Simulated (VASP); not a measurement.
A run of VASP 6.6.1:

The input INCAR:

```
SYSTEM = BaLiF3
PREC     = Accurate       ! precision mode
ENCUT    = 600            ! plane-wave cutoff, eV
EDIFF    = 1E-7           ! SCF threshold, eV
ISMEAR   = 0              ! smearing method
SIGMA    = 0.03           ! smearing width, eV
LREAL    = .FALSE.        ! projectors in reciprocal space
LASPH    = .TRUE.         ! aspherical terms in the spheres
NELM     = 80             ! most SCF steps
ALGO     = Normal         ! electronic algorithm
ISIF     = 3              ! what is computed and relaxed
LWAVE    = .FALSE.        ! write WAVECAR
LCHARG   = .FALSE.        ! write CHGCAR
METAGGA  = R2SCAN         ! meta-GGA
LMIXTAU  = .TRUE.       
IBRION   = 2              ! ionic algorithm
NSW      = 90             ! ionic steps
EDIFFG   = -0.005         ! ionic threshold
```

KPOINTS

```
regular mesh
0
G
  8 8 8
  0 0 0
```

File POSCAR:

```
BaLiF3                                  
1.0
    3.9885816400      0.0000000000      0.0000000000
    0.0000000000      3.9885816400      0.0000000000
    0.0000000000      0.0000000000      3.9885816400
  Ba              Li              F             
     1     1     3
Direct
     0.0000000000000000    0.0000000000000000    0.0000000000000000
     0.5000000000000000    0.5000000000000000    0.5000000000000000
     0.0000000000000000    0.5000000000000000    0.5000000000000000
     0.5000000000000000    0.5000000000000000    0.0000000000000000
     0.5000000000000000    0.0000000000000000    0.5000000000000000
```

Potentials or basis: VASP PAW PBE potentials, release 64 (Ba_sv, Li_sv, F).

Launch:

```console
$ cat potpaw_PBE.64/Ba_sv/POTCAR potpaw_PBE.64/Li_sv/POTCAR potpaw_PBE.64/F/POTCAR > POTCAR
$ mpirun -np 1 vasp_std > vasp.out
```

Hardware: 1 thread of Intel(R) Xeon(R) 6975P-C (Granite Rapids), on a shared host.

**Question.** How long does it take, and how much memory?

**Answer.** Run time: 96 s on 1 thread of Intel(R) Xeon(R) 6975P-C (Granite Rapids), on a shared host, peak memory 0.22 GiB. Counts: scf iterations 23, k points 35, ion steps 1.
